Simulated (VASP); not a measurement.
# A VASP study of SiNi2 (r2SCAN + rVV10): structure first, properties next, part 2 of 7

Aim: relax SiNi2 with r2SCAN + rVV10, compute its properties on that cell and hold them against experiment. The start is a cell from a database of measured crystal structures.

VASP 6.6.1; r2SCAN with rVV10, spin-polarised from a ferromagnetic start; plane waves and PAW (Si, Ni).

So far: Set-up; Relaxing cell and atoms (r2SCAN + rVV10).

### Step 2. Relaxing cell and atoms (r2SCAN + rVV10) (continued)

From OUTCAR (step 2):

```text
ion  position               nearest neighbor table
   1  0.286  0.750  0.614-  12 2.28  10 2.31  10 2.31   9 2.33   7 2.34   7 2.34   8 2.39   6 2.57
                             6 2.57   9 2.71   4 3.14   4 3.14
   2  0.714  0.250  0.386-  11 2.28   9 2.31   9 2.31  10 2.33   8 2.34   8 2.34   7 2.39   5 2.57
                             5 2.57  10 2.71   3 3.14   3 3.14
   3  0.214  0.250  0.114-  10 2.28  12 2.31  12 2.31  11 2.33   5 2.34   5 2.34   6 2.39   8 2.57
                             8 2.57  11 2.71   2 3.14   2 3.14
   4  0.786  0.750  0.886-   9 2.28  11 2.31  11 2.31  12 2.33   6 2.34   6 2.34   5 2.39   7 2.57
                             7 2.57  12 2.71   1 3.14   1 3.14
   5  0.958  0.750  0.203-   3 2.34   3 2.34   4 2.39  11 2.53  11 2.53   2 2.57   2 2.57   8 2.58
                             8 2.58   9 2.62  12 2.62  10 2.71  10 2.71
   6  0.042  0.250  0.797-   4 2.34   4 2.34   3 2.39  12 2.53  12 2.53   1 2.57   1 2.57   7 2.58
                             7 2.58  10 2.62  11 2.62   9 2.71   9 2.71
   7  0.542  0.250  0.703-   1 2.34   1 2.34   2 2.39   9 2.53   9 2.53   4 2.57   4 2.57   6 2.58
                             6 2.58  11 2.62  10 2.62  12 2.71  12 2.71
   8  0.458  0.750  0.297-   2 2.34   2 2.34   1 2.39  10 2.53  10 2.53   3 2.57   3 2.57   5 2.58
                             5 2.58  12 2.62   9 2.62  11 2.71  11 2.71
   9  0.825  0.750  0.563-   4 2.28   2 2.31   2 2.31   1 2.33   7 2.53   7 2.53   5 2.62   8 2.62
                            10 2.70  10 2.70   6 2.71   6 2.71   1 2.71
  10  0.175  0.250  0.437-   3 2.28   1 2.31   1 2.31   2 2.33   8 2.53   8 2.53   6 2.62   7 2.62
                             9 2.70   9 2.70   5 2.71   5 2.71   2 2.71
  11  0.675  0.250  0.063-   2 2.28   4 2.31   4 2.31   3 2.33   5 2.53   5 2.53   7 2.62   6 2.62
                            12 2.70  12 2.70   8 2.71   8 2.71   3 2.71
  12  0.325  0.750  0.937-   1 2.28   3 2.31   3 2.31   4 2.33   6 2.53   6 2.53   8 2.62   5 2.62
                            11 2.70  11 2.70   7 2.71   7 2.71   4 2.71

  LATTYP: Found a simple orthorhombic cell.
 ALAT       =     3.7200000000
 B/A-ratio  =     1.3413978495
 C/A-ratio  =     1.8897849462

 Subroutine GETGRP returns: Found  8 space group operations
 (whereof  2 operations were pure point group operations)

The static configuration has the point symmetry S_2 .
 The point group associated with its full space group is D_2h.

 Found     48 irreducible k-points:

   k-points           NKPTS =     48   k-points in BZ     NKDIM =     48   number of bands    NBANDS=     71

   dimension x,y,z NGX =    36 NGY =   24 NGZ =   48
   dimension x,y,z NGXF=    72 NGYF=   48 NGZF=   96

   ENCUT  =  400.0 eV  29.40 Ry    5.42 a.u.   8.14  6.07 11.46*2*pi/ulx,y,z

   NELECT =      96.0000    total number of electrons

 k-points in reciprocal lattice and weights: Automatic mesh
   0.00000000  0.00000000  0.00000000       0.006
   0.16666667  0.00000000  0.00000000       0.012
   0.33333333  0.00000000  0.00000000       0.012
   0.50000000  0.00000000  0.00000000       0.006
   0.00000000  0.14285714  0.00000000       0.012
   0.16666667  0.14285714  0.00000000       0.024
   0.33333333  0.14285714  0.00000000       0.024
   0.50000000  0.14285714  0.00000000       0.012
   0.00000000  0.28571429  0.00000000       0.012
[...]
0.33333333  0.42857143  0.50000000       0.024
   0.50000000  0.42857143  0.50000000       0.012

 average (electrostatic) potential at core
       1 -81.2158       2 -81.2158       3 -81.2158       4 -81.2158       5 -85.3574
       6 -85.3574       7 -85.3574       8 -85.3574       9 -85.5067      10 -85.5067
      11 -85.5067      12 -85.5067

 E-fermi :  11.4744

 spin component 1
 k-point     1 :       0.0000    0.0000    0.0000
  band No.  band energies     occupation
    ...
     44      10.3049      1.00000
     45      10.4650      1.00000
     46      10.4973      1.00000
     47      10.8205      1.00002
     48      11.2926      1.01286
     49      12.3103     -0.00000
     50      12.4326     -0.00000
     51      13.4370     -0.00000
     52      13.9325     -0.00000
     53      14.0676     -0.00000
    ...

 k-point     2 :       0.1667    0.0000    0.0000
  band No.  band energies     occupation
    ...
     43      10.1504      1.00000
     44      10.2551      1.00000
     45      10.4994      1.00000
     46      10.6661      1.00000
     47      10.8855      1.00013
     48      11.6082      0.05139
     49      12.8846     -0.00000
     50      13.0154     -0.00000
     51      13.6049     -0.00000
     52      13.9452     -0.00000
    ...

 k-point     3 :       0.3333    0.0000    0.0000
  band No.  band energies     occupation
    ...
     42      10.0779      1.00000
     43      10.1954      1.00000
     44      10.3875      1.00000
     45      10.4710      1.00000
     46      10.5054      1.00000
     47      11.6950     -0.03279
     48      12.6697     -0.00000
     49      13.9004     -0.00000
     50      13.9395     -0.00000
     51      13.9921     -0.00000
    ...

 k-point     4 :       0.5000    0.0000    0.0000
  band No.  band energies     occupation
    ...
     42      10.1069      1.00000
     43      10.3136      1.00000
     44      10.3136      1.00000
     45      10.4869      1.00000
     46      10.4869      1.00000
     47      12.7556     -0.00000
     48      12.7556     -0.00000
     49      13.7344     -0.00000
     50      13.7344     -0.00000
     51      14.4471     -0.00000
    ...

 k-point     5 :       0.0000    0.1429    0.0000
  band No.  band energies     occupation
    ...
     44      10.3430      1.00000
     45      10.3583      1.00000
     46      10.6431      1.00000
     47      10.8373      1.00003
     48      11.4282      0.68961
     49      12.2130     -0.00000
     50      12.4401     -0.00000
     51      12.5499     -0.00000
     52      12.8694     -0.00000
     53      13.8863     -0.00000
    ...

 k-point     6 :       0.1667    0.1429    0.0000
  band No.  band energies     occupation
    ...
     43      10.2894      1.00000
     44      10.3525      1.00000
     45      10.3593      1.00000
     46      10.7205      1.00000
     47      10.7960      1.00001
     48      11.5596      0.17320
     49      12.6300     -0.00000
     50      12.7316     -0.00000
     51      13.0786     -0.00000
     52      13.1056     -0.00000
    ...

  Total       -0.0226330     -0.0967308     -0.0224901      0.0000000      0.0000000      0.0000000
  in kB       -0.2856666     -1.2209046     -0.2838621      0.0000000      0.0000000      0.0000000
  external PRESSURE =      -0.5968111 kB  Pullay stress =       0.0000000 kB

  energy-cutoff  :      400.00
  volume of cell :      126.94
      direct lattice vectors                 reciprocal lattice vectors
     4.913810292 -0.000000000  0.000000000     0.203508060 -0.000000000  0.000000000
     0.000000000  3.695541720  0.000000000     0.000000000  0.270596323  0.000000000
     0.000000000  0.000000000  6.990321291     0.000000000  0.000000000  0.143054941

 POSITION                                       TOTAL-FORCE (eV/Angst)
 -----------------------------------------------------------------------------------
      1.43034      2.77166      4.29147        -0.003214      0.000000     -0.005208
      3.48347      0.92389      2.69885         0.003214     -0.000000      0.005208
      1.02657      0.92389      0.79631         0.003214     -0.000000     -0.005208
      3.88724      2.77166      6.19401        -0.003214      0.000000      0.005208
      4.70182      2.77166      1.44506         0.005164     -0.000000      0.004999
      0.21199      0.92389      5.54526        -0.005164      0.000000     -0.004999
      2.66890      0.92389      4.94022        -0.005164      0.000000      0.004999
      2.24492      2.77166      2.05010         0.005164     -0.000000     -0.004999
      4.07427      2.77166      3.91529         0.000931     -0.000000     -0.005356
      0.83954      0.92389      3.07503        -0.000931      0.000000      0.005356
      3.29645      0.92389      0.42013        -0.000931      0.000000     -0.005356
      1.61736      2.77166      6.57019         0.000931     -0.000000      0.005356
 -----------------------------------------------------------------------------------
    total drift:                                0.000000     -0.000000     -0.000000

  FREE ENERGIE OF THE ION-ELECTRON SYSTEM (eV)
  ---------------------------------------------------
  free  energy   TOTEN  =      -135.0490202906 eV

  energy  without entropy=     -135.0354422870  energy(sigma->0) =     -135.04449429

 reached required accuracy - stopping structural energy minimisation

 total charge
# of ion       s       p       d       tot
------------------------------------------
    1        0.718   0.917   0.000   1.635
    2        0.718   0.917   0.000   1.635
    3        0.718   0.917   0.000   1.635
    4        0.718   0.917   0.000   1.635
    5        0.471   0.607   8.491   9.568
    6        0.471   0.607   8.491   9.568
    7        0.471   0.607   8.491   9.568
    8        0.471   0.607   8.491   9.568
    9        0.506   0.652   8.506   9.664
   10        0.506   0.652   8.506   9.664
   11        0.506   0.652   8.506   9.664
   12        0.506   0.652   8.506   9.664
--------------------------------------------------
tot          6.778   8.703  67.988  83.469

 magnetization (x)
# of ion       s       p       d       tot
------------------------------------------
    1       -0.000  -0.000   0.000  -0.000
    2       -0.000  -0.000   0.000  -0.000
    3       -0.000  -0.000   0.000  -0.000
    4       -0.000  -0.000   0.000  -0.000
    5        0.000   0.000   0.000   0.000
    6        0.000   0.000   0.000   0.000
    7        0.000   0.000   0.000   0.000
    8        0.000   0.000   0.000   0.000
    9        0.000   0.000   0.000   0.000
   10        0.000   0.000   0.000   0.000
   11        0.000   0.000   0.000   0.000
   12        0.000   0.000   0.000   0.000
--------------------------------------------------
tot          0.000   0.000   0.000   0.000

[... 1 further part left out ...]
```

CONTCAR:

```
SiNi2
   1.00000000000000
     4.9138102916786996   -0.0000000000000000    0.0000000000000000
     0.0000000000000000    3.6955417203042655    0.0000000000000000
     0.0000000000000000    0.0000000000000000    6.9903212908208534
  Si              Ni
     4     8
Direct
     0.2910849520034391    0.7500000000000000    0.6139163752437351
     0.7089150479965610    0.2500000000000000    0.3860836247562647
     0.2089150479965609    0.2500000000000000    0.1139163752437352
     0.7910849520034390    0.7500000000000000    0.8860836247562649
     0.9568583291870424    0.7500000000000000    0.2067230870248761
     0.0431416708129576    0.2500000000000000    0.7932769129751238
     0.5431416708129576    0.2500000000000000    0.7067230870248762
     0.4568583291870424    0.7500000000000000    0.2932769129751239
     0.8291461180443187    0.7500000000000000    0.5601017575621713
     0.1708538819556813    0.2500000000000000    0.4398982424378287
     0.6708538819556813    0.2500000000000000    0.0601017575621713
     0.3291461180443187    0.7500000000000000    0.9398982424378287
```

The moments of the start collapse, so the state is non-magnetic; other starts or orders were not tried. The PAW data sets were made with PBE, which is usual practice but a small mismatch for other functionals. The run keeps the 8 symmetry operations of its start, so it cannot find a distortion of lower symmetry.

Step by step:

```
step  energy less that of the first step (eV)  largest force (eV/Å)  pressure (GPa)  volume (Å³)
   1                                   0.0000                0.3785           -5.52       130.50
   2                                  -0.0033                0.1923            7.23       123.55
   3                                  -0.0736                0.2574            0.55       126.90
   4                                  -0.0873                0.0979            0.19       127.05
   5                                  -0.0886                0.1292            0.03       127.11
   6                                  -0.0910                0.0647           -0.18       127.17
   7                                  -0.0914                0.0391           -0.27       127.21
   8                                  -0.0925                0.0353            0.34       126.87
   9                                  -0.0925                0.0355            0.28       126.84
  10                                  -0.0936                0.0281            0.09       126.93
  11                                  -0.0940                0.0237           -0.15       127.02
  12                                  -0.0940                0.0231           -0.15       127.03
  13                                  -0.0943                0.0164            0.02       126.91
  14                                  -0.0943                0.0154            0.00       126.88
  15                                  -0.0943                0.0146            0.06       126.81
  16                                  -0.0943                0.0147            0.14       126.84
  17                                  -0.0943                0.0150            0.11       126.86
  18                                  -0.0943                0.0072           -0.06       126.94
```

```
conventional cell, symmetrised  before  after  change
                         a (Å)   4.990  4.914  -1.5 %
                         b (Å)   3.720  3.696  -0.7 %
                         c (Å)   7.030  6.990  -0.6 %
              volume (Å³/atom)   10.87  10.58  -2.7 %
```

The atoms that moved most (Å, as changes of fractional coordinates times the final cell):

```
atom      dx     dy      dz  length
Ni11  -0.020  0.000  -0.020   0.029
Ni10  -0.020  0.000   0.020   0.029
 Ni9   0.020  0.000  -0.020   0.029
Ni12   0.020  0.000   0.020   0.029
 Ni6   0.006  0.000  -0.026   0.027
 Ni7   0.006  0.000   0.026   0.027
 Ni8  -0.006  0.000  -0.026   0.027
 Ni5  -0.006  0.000   0.026   0.027
```

The relaxed structure:

```xyz
12
Lattice="4.9138 0.0000 0.0000 0.0000 3.6955 0.0000 0.0000 0.0000 6.9903" Properties=species:S:1:pos:R:3 pbc="T T T"
Si    1.4303    2.7717    4.2915
Si    3.4835    0.9239    2.6988
Si    1.0266    0.9239    0.7963
Si    3.8872    2.7717    6.1940
Ni    4.7018    2.7717    1.4451
Ni    0.2120    0.9239    5.5453
Ni    2.6689    0.9239    4.9402
Ni    2.2449    2.7717    2.0501
Ni    4.0743    2.7717    3.9153
Ni    0.8395    0.9239    3.0750
Ni    3.2964    0.9239    0.4201
Ni    1.6174    2.7717    6.5702
```

This step gave:

```
electrons                       : 96
bands                           : 71
irreducible k-points            : 48
symmetry operations             : 8
free energy (TOTEN)             : -135.0490 eV
energy at zero smearing         : -135.0445 eV
Fermi energy                    : 11.47 eV
pressure                        : -0.05968 GPa
metallic                        : yes
SCF cycles over all ionic steps : 154
```

The spin moment in the PAW sphere vanishes on all atoms.

It ends with a largest force of 0.007 eV/Å and a pressure of -0.06 GPa. The volume lies -2.7 % from that of the database's start, which holds the thermal and zero-point expansion of its experiment.

Wall times in the study that this comes from, which may hold more runs than are used here (VASP, r2SCAN+rVV10, spin-polarised, SiNi2, 12 atoms, cutoff 400 eV), all on 8 MPI ranks of Intel Xeon Platinum 8488C (Sapphire Rapids), shared host:

| run | k-mesh | runs | wall time |
| --- | --- | --- | --- |
| cell relaxation | 6×7×4 | 2 | 12 to 40 min each |
| SCF | 6×7×4 | 1 | 3.1 min |
| SCF and bands | 6×7×4 | 1 | 7.6 min |
| SCF and DOS | 8×11×6 | 1 | 12 min |
| SCF and optical response | 8×11×6 | 1 | 19 min |

(Continued in part 3 of 7.)

[Lines on the potential files, build, host, timing and source positions are cut from VASP's logs without a mark.]

[Logs are printed without paths, hosts, clocks, repeated set-up lines and the standing remarks that a program may print on its own settings, such as how far it seeks lower states.]

[Hosts, paths, dates, database ids (printed as entryN), source tags and the programs' standing remarks are cut or masked in the printed files.]

[A measured line is paired with the nearest computed mode of its activity, which favours agreement.]

[In band tables of VASP the shares of atoms and orbitals are scaled to a sum of 1 inside the atoms' spheres.]
